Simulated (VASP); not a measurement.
**Moments of MgV2O4 (Magnesiocoulsonite) at several levels of theory**

Aim: the magnetic moments of MgV2O4 (Magnesiocoulsonite) at several levels of theory. The starting structure is a measured crystal structure from the Crystallography Open Database. The reference starts from antiferromagnetic moments, in one pattern that fits into this cell.

Method: Kohn-Sham DFT with plane waves and PAW; PBEsol, LDA, PBE and r2SCAN, in VASP 6.6.1.

### Step 1. Starting point

Symmetry: Fd-3m, No. 227, cubic system. Conventional cell: a = 8.420 Å, b = 8.420 Å, c = 8.420 Å, α = 90.00°, β = 90.00°, γ = 90.00°. V has 6 O at 2.03 Å nearest. Nearest to Mg lie 4 O at 1.95 Å. Nearest to O lie 1 Mg at 1.95 Å and 3 V at 2.03 Å. Farther neighbours and most contacts between anions are not listed.

### Step 2. Run with PBEsol

PBEsol restores the gradient expansion of exchange and is tuned for the cells of solids.

Input file INCAR:

```
SYSTEM = MgV2O4
PREC = Accurate
ENCUT = 480
EDIFF = 1E-06
NELM = 150
ISMEAR = 1
SIGMA = 0.15
LREAL = .FALSE.
ALGO = Normal
GGA = PS
NBANDS = 73
ISPIN = 2
MAGMOM = 2 -2 2 -2 0 0 0 0 0 0 0 0 0 0
LMAXMIX = 4
LORBIT = 11
LWAVE = .FALSE.
LCHARG = .FALSE.
KPAR = 8
```

Input file POSCAR:

```
MgV2O4
1.0
    0.0000000000      4.2100000000      4.2100000000
    4.2100000000      0.0000000000      4.2100000000
    4.2100000000      4.2100000000      0.0000000000
V Mg O
4 2 8
Direct
    0.1250000000      0.6250000000      0.1250000000
    0.1250000000      0.1250000000      0.6250000000
    0.6250000000      0.1250000000      0.1250000000
    0.1250000000      0.1250000000      0.1250000000
    0.7500000000      0.7500000000      0.7500000000
    0.5000000000      0.5000000000      0.5000000000
    0.3660000000      0.3660000000      0.9020000000
    0.8840000000      0.3480000000      0.8840000000
    0.3660000000      0.3660000000      0.3660000000
    0.3480000000      0.8840000000      0.8840000000
    0.3660000000      0.9020000000      0.3660000000
    0.8840000000      0.8840000000      0.3480000000
    0.9020000000      0.3660000000      0.3660000000
    0.8840000000      0.8840000000      0.8840000000
```

Input file KPOINTS:

```
Automatic mesh
0
Gamma
6 6 6
0 0 0
```

The projector-augmented-wave data sets are V_sv, Mg and O (PBE family, release 64).

Command:

```
$ mpirun -np 8 vasp_std
```

What it wrote:

```text
[banner, memory and clock lines left out]
running    8 mpi-ranks, on    1 nodes
 distrk:  each k-point on    1 cores,    8 groups
 distr:  one band on    1 cores,    1 groups

 POSCAR found type information on POSCAR V MgO
 POSCAR found :  3 types and      14 ions
|                                                                             |
|           W    W    AA    RRRRR   N    N  II  N    N   GGGG   !!!           |
|           W    W   A  A   R    R  NN   N  II  NN   N  G    G  !!!           |
|           W    W  A    A  R    R  N N  N  II  N N  N  G       !!!           |
|           W WW W  AAAAAA  RRRRR   N  N N  II  N  N N  G  GGG   !            |
|           WW  WW  A    A  R   R   N   NN  II  N   NN  G    G                |
|           W    W  A    A  R    R  N    N  II  N    N   GGGG   !!!           |
|                                                                             |
|     For optimal performance we recommend to set                             |
|       NCORE = 2 up to number-of-cores-per-socket                            |
|     NCORE specifies how many cores store one orbital (NPAR=cpu/NCORE).      |
|     This setting can greatly improve the performance of VASP for DFT.       |
|     The default, NCORE=1 might be grossly inefficient on modern             |
|     multi-core architectures or massively parallel machines. Do your        |
|     Unfortunately you need to use the default for GW and RPA                |
|     calculations (for HF NCORE is supported but not extensively tested      |
|     yet).                                                                   |
|                                                                             |

|                                                                             |
|               ----> ADVICE to this user running VASP <----                  |
|                                                                             |
|     You enforced a specific xc type in the INCAR file but a different       |
|     [... a line on the potential file left out ...]
|     I HOPE YOU KNOW WHAT YOU ARE DOING!                                     |
|                                                                             |

 LDA part: xc-table for (Slater+PW92), standard interpolation
 POSCAR, INCAR and KPOINTS ok, starting setup
 FFT: planning ... GRIDC
 FFT: planning ... GRID_SOFT
 FFT: planning ... GRID
 WAVECAR not read
 entering main loop
       N       E                     dE             d eps       ncg     rms          rms(c)
DAV:   1     0.131402908355E+04    0.13140E+04   -0.55511E+04  9008   0.142E+03
DAV:   2    -0.191953460600E+02   -0.13332E+04   -0.12591E+04  9260   0.461E+02
DAV:   3    -0.138079445997E+03   -0.11888E+03   -0.11667E+03  9834   0.149E+02
DAV:   4    -0.140724725611E+03   -0.26453E+01   -0.26160E+01  9995   0.230E+01
DAV:   5    -0.140769646830E+03   -0.44921E-01   -0.44883E-01 10239   0.281E+00    0.523E+01
DAV:   6    -0.120509662611E+03    0.20260E+02   -0.13139E+02 10809   0.622E+01    0.207E+01
DAV:   7    -0.118203461371E+03    0.23062E+01   -0.23421E+01  9233   0.367E+01    0.202E+01
DAV:   8    -0.117933339508E+03    0.27012E+00   -0.20605E+00  9748   0.657E+00    0.114E+01
DAV:   9    -0.117794820662E+03    0.13852E+00   -0.12622E+00 10209   0.698E+00    0.312E+00
DAV:  10    -0.117731471903E+03    0.63349E-01   -0.19901E-01  8985   0.309E+00    0.114E+00
DAV:  11    -0.117727569686E+03    0.39022E-02   -0.21965E-02  9048   0.624E-01    0.934E-01
DAV:  12    -0.117721330710E+03    0.62390E-02   -0.80390E-03 11353   0.535E-01    0.477E-01
DAV:  13    -0.117720338531E+03    0.99218E-03   -0.41818E-03 10986   0.379E-01    0.194E-01
DAV:  14    -0.117720367891E+03   -0.29360E-04   -0.66705E-04  9407   0.106E-01    0.982E-02
DAV:  15    -0.117720334072E+03    0.33819E-04   -0.79739E-05  9427   0.486E-02    0.519E-02
DAV:  16    -0.117720342968E+03   -0.88957E-05   -0.13129E-04  9319   0.432E-02    0.212E-02
DAV:  17    -0.117720347972E+03   -0.50043E-05   -0.12682E-05  9483   0.225E-02    0.243E-02
DAV:  18    -0.117720349158E+03   -0.11855E-05   -0.57832E-06  8111   0.163E-02    0.821E-03
DAV:  19    -0.117720348657E+03    0.50041E-06   -0.16516E-06  6272   0.749E-03
   1 F= -.11772035E+03 E0= -.11772478E+03  d E =0.133003E-01  mag=    -0.0000
```

Wall time 2 min (8 MPI ranks of Intel Xeon 6975P-C (Granite Rapids), shared host); peak memory 5.4 GiB.

Lines that name or quote the potential files are left out of all logs, and their timing lines are given in words.

From OUTCAR (step 2):

```text
ion  position               nearest neighbor table
   1  0.125  0.625  0.125-   7 2.03   9 2.03  10 2.03  12 2.03  13 2.03  14 2.03
   2  0.125  0.125  0.625-   8 2.03   9 2.03  10 2.03  11 2.03  13 2.03  14 2.03
   3  0.625  0.125  0.125-   7 2.03   8 2.03   9 2.03  11 2.03  12 2.03  14 2.03
   4  0.125  0.125  0.125-   7 2.03   8 2.03  10 2.03  11 2.03  12 2.03  13 2.03
   5  0.750  0.750  0.750-   8 1.95  10 1.95  12 1.95  14 1.95   6 3.65   6 3.65   6 3.65   6 3.65

  LATTYP: Found a face centered cubic cell.
 ALAT       =     8.4200000000

 Subroutine GETGRP returns: Found 48 space group operations
 (whereof 24 operations were pure point group operations)

The static configuration has the point symmetry T_d .
 The point group associated with its full space group is O_h .

 Found     30 irreducible k-points:

   k-points           NKPTS =     30   k-points in BZ     NKDIM =     30   number of bands    NBANDS=     73

   dimension x,y,z NGX =    48 NGY =   48 NGZ =   48
   dimension x,y,z NGXF=    96 NGYF=   96 NGZF=   96

   ENCUT  =  480.0 eV  35.28 Ry    5.94 a.u.  10.64 10.64 10.64*2*pi/ulx,y,z

   NELECT =     104.0000    total number of electrons

 k-points in reciprocal lattice and weights: Automatic mesh
   0.00000000  0.00000000  0.00000000       0.005
   0.16666667  0.00000000  0.00000000       0.037
   0.33333333  0.00000000  0.00000000       0.037
   0.50000000  0.00000000  0.00000000       0.019
   0.16666667  0.16666667  0.00000000       0.009
   0.00000000  0.16666667  0.16666667       0.019
   0.33333333  0.16666667  0.00000000       0.037
   0.00000000  0.33333333  0.16666667       0.074
   0.50000000  0.16666667  0.00000000       0.037
[...]
0.16666667 -0.33333333  0.50000000       0.019
   0.50000000  0.16666667 -0.33333333       0.019

 average (electrostatic) potential at core
       1 -74.3567       2 -74.3567       3 -74.3567       4 -74.3567       5 -34.0699
       6 -34.0699       7 -69.6324       8 -69.6324       9 -69.6324      10 -69.6324
      11 -69.6324      12 -69.6324      13 -69.6324      14 -69.6324

 E-fermi :   6.6041

 spin component 1
 k-point     1 :       0.0000    0.0000    0.0000
  band No.  band energies     occupation
    ...
     48       3.3031      1.00000
     49       5.4604      1.00000
     50       5.5295      1.00000
     51       6.0472      1.00000
     52       6.3430      1.01680
     53       6.7726     -0.03363
     54       7.0703     -0.00005
     55       7.4337     -0.00000
     56       8.0262     -0.00000
     57       8.3991     -0.00000
    ...

 k-point     2 :       0.1667    0.0000    0.0000
  band No.  band energies     occupation
    ...
     48       3.2426      1.00000
     49       5.6567      1.00000
     50       5.7102      1.00000
     51       6.1094      1.00002
     52       6.3713      1.02528
     53       6.7645     -0.03089
     54       7.0074     -0.00048
     55       7.4511     -0.00000
     56       7.9861     -0.00000
     57       8.3791     -0.00000
    ...

 k-point     3 :       0.3333    0.0000    0.0000
  band No.  band energies     occupation
    ...
     48       3.1479      1.00000
     49       6.0539      1.00000
     50       6.0643      1.00000
     51       6.2368      1.00145
     52       6.4071      1.03439
     53       6.7094      0.03943
     54       6.8290     -0.02767
     55       7.4624     -0.00000
     56       7.9228     -0.00000
     57       8.3370     -0.00000
    ...

 k-point     4 :       0.5000    0.0000    0.0000
  band No.  band energies     occupation
    ...
     48       3.0956      1.00000
     49       6.2629      1.00298
     50       6.2743      1.00400
     51       6.3534      1.01980
     52       6.4573      1.02275
     53       6.6257      0.37956
     54       6.6308      0.35209
     55       7.4590     -0.00000
     56       7.9060     -0.00000
     57       8.3225     -0.00000
    ...

 k-point     5 :       0.1667    0.1667    0.0000
  band No.  band energies     occupation
    ...
     48       3.1750      1.00000
     49       5.5778      1.00000
     50       5.7775      1.00000
     51       6.1736      1.00019
     52       6.4052      1.03409
     53       6.8373     -0.02515
     54       7.0716     -0.00005
     55       7.3947     -0.00000
     56       7.9908     -0.00000
     57       8.3303     -0.00000
    ...

 k-point     6 :       0.0000    0.1667    0.1667
  band No.  band energies     occupation
    ...
     48       3.1851      1.00000
     49       5.6866      1.00000
     50       5.7442      1.00000
     51       6.1420      1.00006
     52       6.3643      1.02312
     53       6.7642     -0.03076
     54       7.0151     -0.00037
     55       7.5525     -0.00000
     56       8.0045     -0.00000
     57       8.3834     -0.00000
    ...

  Total       -7.8241792     -7.8241792     -4.1775445      0.0000000     -0.0000000      0.0000000
  in kB      -83.9988013    -83.9988013    -44.8492709      0.0000000     -0.0000000      0.0000000
  external PRESSURE =     -70.9489579 kB  Pullay stress =       0.0000000 kB

  energy-cutoff  :      480.00
  volume of cell :      149.24
      direct lattice vectors                 reciprocal lattice vectors
     0.000000000  4.210000000  4.210000000    -0.118764846  0.118764846  0.118764846
     4.210000000  0.000000000  4.210000000     0.118764846 -0.118764846  0.118764846
     4.210000000  4.210000000  0.000000000     0.118764846  0.118764846 -0.118764846

 POSITION                                       TOTAL-FORCE (eV/Angst)
 -----------------------------------------------------------------------------------
      3.15750      1.05250      3.15750         0.000000      0.000000     -0.000000
      3.15750      3.15750      1.05250         0.000000      0.000000     -0.000000
      1.05250      3.15750      3.15750         0.000000      0.000000     -0.000000
      1.05250      1.05250      1.05250         0.000000      0.000000     -0.000000
      6.31500      6.31500      6.31500         0.000000      0.000000     -0.000000
      4.21000      4.21000      4.21000         0.000000      0.000000     -0.000000
      5.33828      5.33828      3.08172         0.264386      0.264386     -0.094045
      5.18672      7.44328      5.18672        -0.264386      0.264386     -0.094045
      3.08172      3.08172      3.08172        -0.264386     -0.264386     -0.094045
      7.44328      5.18672      5.18672         0.264386     -0.264386     -0.094045
      5.33828      3.08172      5.33828         0.264386     -0.264386      0.094045
      5.18672      5.18672      7.44328        -0.264386     -0.264386      0.094045
      3.08172      5.33828      5.33828        -0.264386      0.264386      0.094045
      7.44328      7.44328      7.44328         0.264386      0.264386      0.094045
 -----------------------------------------------------------------------------------
    total drift:                                0.000000      0.000000      0.000000

  FREE ENERGIE OF THE ION-ELECTRON SYSTEM (eV)
  ---------------------------------------------------
  free  energy   TOTEN  =      -117.7203486574 eV

  energy  without entropy=     -117.7336489211  energy(sigma->0) =     -117.72478208

 total charge
# of ion       s       p       d       tot
------------------------------------------
    1        2.231   6.243   2.986  11.459
    2        2.231   6.243   2.986  11.459
    3        2.231   6.243   2.986  11.459
    4        2.231   6.243   2.986  11.459
    5        0.164   0.185   0.080   0.429
    6        0.164   0.185   0.080   0.429
    7        1.554   3.492   0.000   5.046
    8        1.554   3.492   0.000   5.046
    9        1.554   3.492   0.000   5.046
   10        1.554   3.492   0.000   5.046
   11        1.554   3.492   0.000   5.046
   12        1.554   3.492   0.000   5.046
   13        1.554   3.492   0.000   5.046
   14        1.554   3.492   0.000   5.046
--------------------------------------------------
tot         21.683  53.279  12.101  87.064

 magnetization (x)
# of ion       s       p       d       tot
------------------------------------------
    1        0.012   0.013   1.543   1.568
    2       -0.012  -0.013  -1.543  -1.568
    3        0.012   0.013   1.543   1.568
    4       -0.012  -0.013  -1.543  -1.568
    5        0.000   0.000   0.000   0.000
    6        0.000   0.000   0.000   0.000
    7       -0.001  -0.008   0.000  -0.008
    8        0.001   0.008   0.000   0.008
    9       -0.001  -0.008   0.000  -0.008
   10        0.001   0.008   0.000   0.008
   11        0.001   0.008   0.000   0.008
   12       -0.001  -0.008   0.000  -0.008
   13        0.001   0.008   0.000   0.008
   14       -0.001  -0.008   0.000  -0.008
--------------------------------------------------
tot          0.000   0.000   0.000   0.000

[... 4 further parts left out ...]
```

The PAW data sets were made with PBE, which is usual practice but a small mismatch for other functionals. At this level the cell is under a tension of 7.1 GPa, so at these settings it is away from equilibrium. Oxides and halides of V are often magnetic insulators, and a metal at this level, without U or exact exchange, may be an artefact.

PBEsol: the moments inside the V spheres have a mean size of 1.57 μB, and the cell carries 0.00 μB, with no gap.

### Step 3. Run with LDA

LDA, the lowest rung, knows the local density alone.

Edit INCAR of step 2 so:

```diff
@@ -9,3 +9,3 @@
 ALGO = Normal
-GGA = PS
+GGA = CA
 NBANDS = 73
```

POSCAR is that of step 2.

KPOINTS is that of step 2.

The projector-augmented-wave data sets are V_sv, Mg and O (LDA family, release 64).

Command:

```
$ mpirun -np 8 vasp_std
```

What it wrote:

```text
[banner, memory and clock lines left out]
running    8 mpi-ranks, on    1 nodes
[...]
[... a notice as in an earlier step ...]

 LDA part: xc-table for (Slater(with rela. corr.)+CA(PZ))
 , standard interpolation
 POSCAR, INCAR and KPOINTS ok, starting setup
[...]
entering main loop
       N       E                     dE             d eps       ncg     rms          rms(c)
DAV:   1     0.130755965945E+04    0.13076E+04   -0.55423E+04  8992   0.142E+03
DAV:   2    -0.272016942471E+02   -0.13348E+04   -0.12610E+04  9250   0.461E+02
DAV:   3    -0.145566304923E+03   -0.11836E+03   -0.11617E+03  9778   0.149E+02
DAV:   4    -0.148188849611E+03   -0.26225E+01   -0.25988E+01 10059   0.231E+01
[...]
DAV:  16    -0.123829762489E+03    0.12789E-04   -0.11690E-04 10303   0.456E-02    0.196E-02
DAV:  17    -0.123829762902E+03   -0.41259E-06   -0.14193E-05  8884   0.247E-02    0.136E-02
DAV:  18    -0.123829763342E+03   -0.43953E-06   -0.28278E-06  5458   0.568E-03
   1 F= -.12382976E+03 E0= -.12383211E+03  d E =0.705331E-02  mag=     0.0000
```

Run time: 83 s. Hardware: 8 MPI ranks; peak memory 4.5 GiB.

From OUTCAR (step 3):

```text
  Total      -13.9340156    -13.9340156    -11.0903905      0.0000000      0.0000000     -0.0000000
  in kB     -149.5927657   -149.5927657   -119.0641834      0.0000000      0.0000000     -0.0000000
  external PRESSURE =    -139.4165716 kB  Pullay stress =       0.0000000 kB

 POSITION                                       TOTAL-FORCE (eV/Angst)
 -----------------------------------------------------------------------------------
      3.15750      1.05250      3.15750         0.000000      0.000000      0.000000
      3.15750      3.15750      1.05250         0.000000      0.000000      0.000000
      1.05250      3.15750      3.15750         0.000000      0.000000      0.000000
      1.05250      1.05250      1.05250         0.000000      0.000000      0.000000
      6.31500      6.31500      6.31500         0.000000      0.000000      0.000000
      4.21000      4.21000      4.21000         0.000000      0.000000      0.000000
      5.33828      5.33828      3.08172         0.325296      0.325296     -0.170010
      5.18672      7.44328      5.18672        -0.325296      0.325296     -0.170010
      3.08172      3.08172      3.08172        -0.325296     -0.325296     -0.170010
      7.44328      5.18672      5.18672         0.325296     -0.325296     -0.170010
      5.33828      3.08172      5.33828         0.325296     -0.325296      0.170010
      5.18672      5.18672      7.44328        -0.325296     -0.325296      0.170010
      3.08172      5.33828      5.33828        -0.325296      0.325296      0.170010
      7.44328      7.44328      7.44328         0.325296      0.325296      0.170010
 -----------------------------------------------------------------------------------
    total drift:                                0.000000      0.000000      0.000000

  FREE ENERGIE OF THE ION-ELECTRON SYSTEM (eV)
  ---------------------------------------------------
  free  energy   TOTEN  =      -123.8297633416 eV

  energy  without entropy=     -123.8368166479  energy(sigma->0) =     -123.83211444

 magnetization (x)
# of ion       s       p       d       tot
------------------------------------------
    1        0.008   0.009   1.429   1.446
    2       -0.008  -0.009  -1.429  -1.446
    3        0.008   0.009   1.429   1.446
    4       -0.008  -0.009  -1.429  -1.446
    5        0.000   0.000   0.000   0.000
    6        0.000   0.000   0.000   0.000
    7       -0.000  -0.002   0.000  -0.002
    8        0.000   0.002   0.000   0.002
    9       -0.000  -0.002   0.000  -0.002
   10        0.000   0.002   0.000   0.002
   11        0.000   0.002   0.000   0.002
   12       -0.000  -0.002   0.000  -0.002
   13        0.000   0.002   0.000   0.002
   14       -0.000  -0.002   0.000  -0.002
--------------------------------------------------
tot          0.000   0.000  -0.000  -0.000

[... 2 parts as in an earlier step ...]

[... 1 further part left out ...]
[key lines of the parts left out:]
E-fermi :   6.5034
```

LDA: the moments inside the V spheres have a mean size of 1.45 μB, and the cell carries 0.00 μB, with no gap.

(Continued in part 2 of 2.)

[Lines on the potential files, build, host, timing and source positions are cut from VASP's logs without a mark.]

[Logs are printed without paths, hosts, clocks, repeated set-up lines and the standing remarks that a program may print on its own settings, such as how far it seeks lower states.]

[Hosts, paths, dates, database ids (printed as entryN), source tags and the programs' standing remarks are cut or masked in the printed files.]
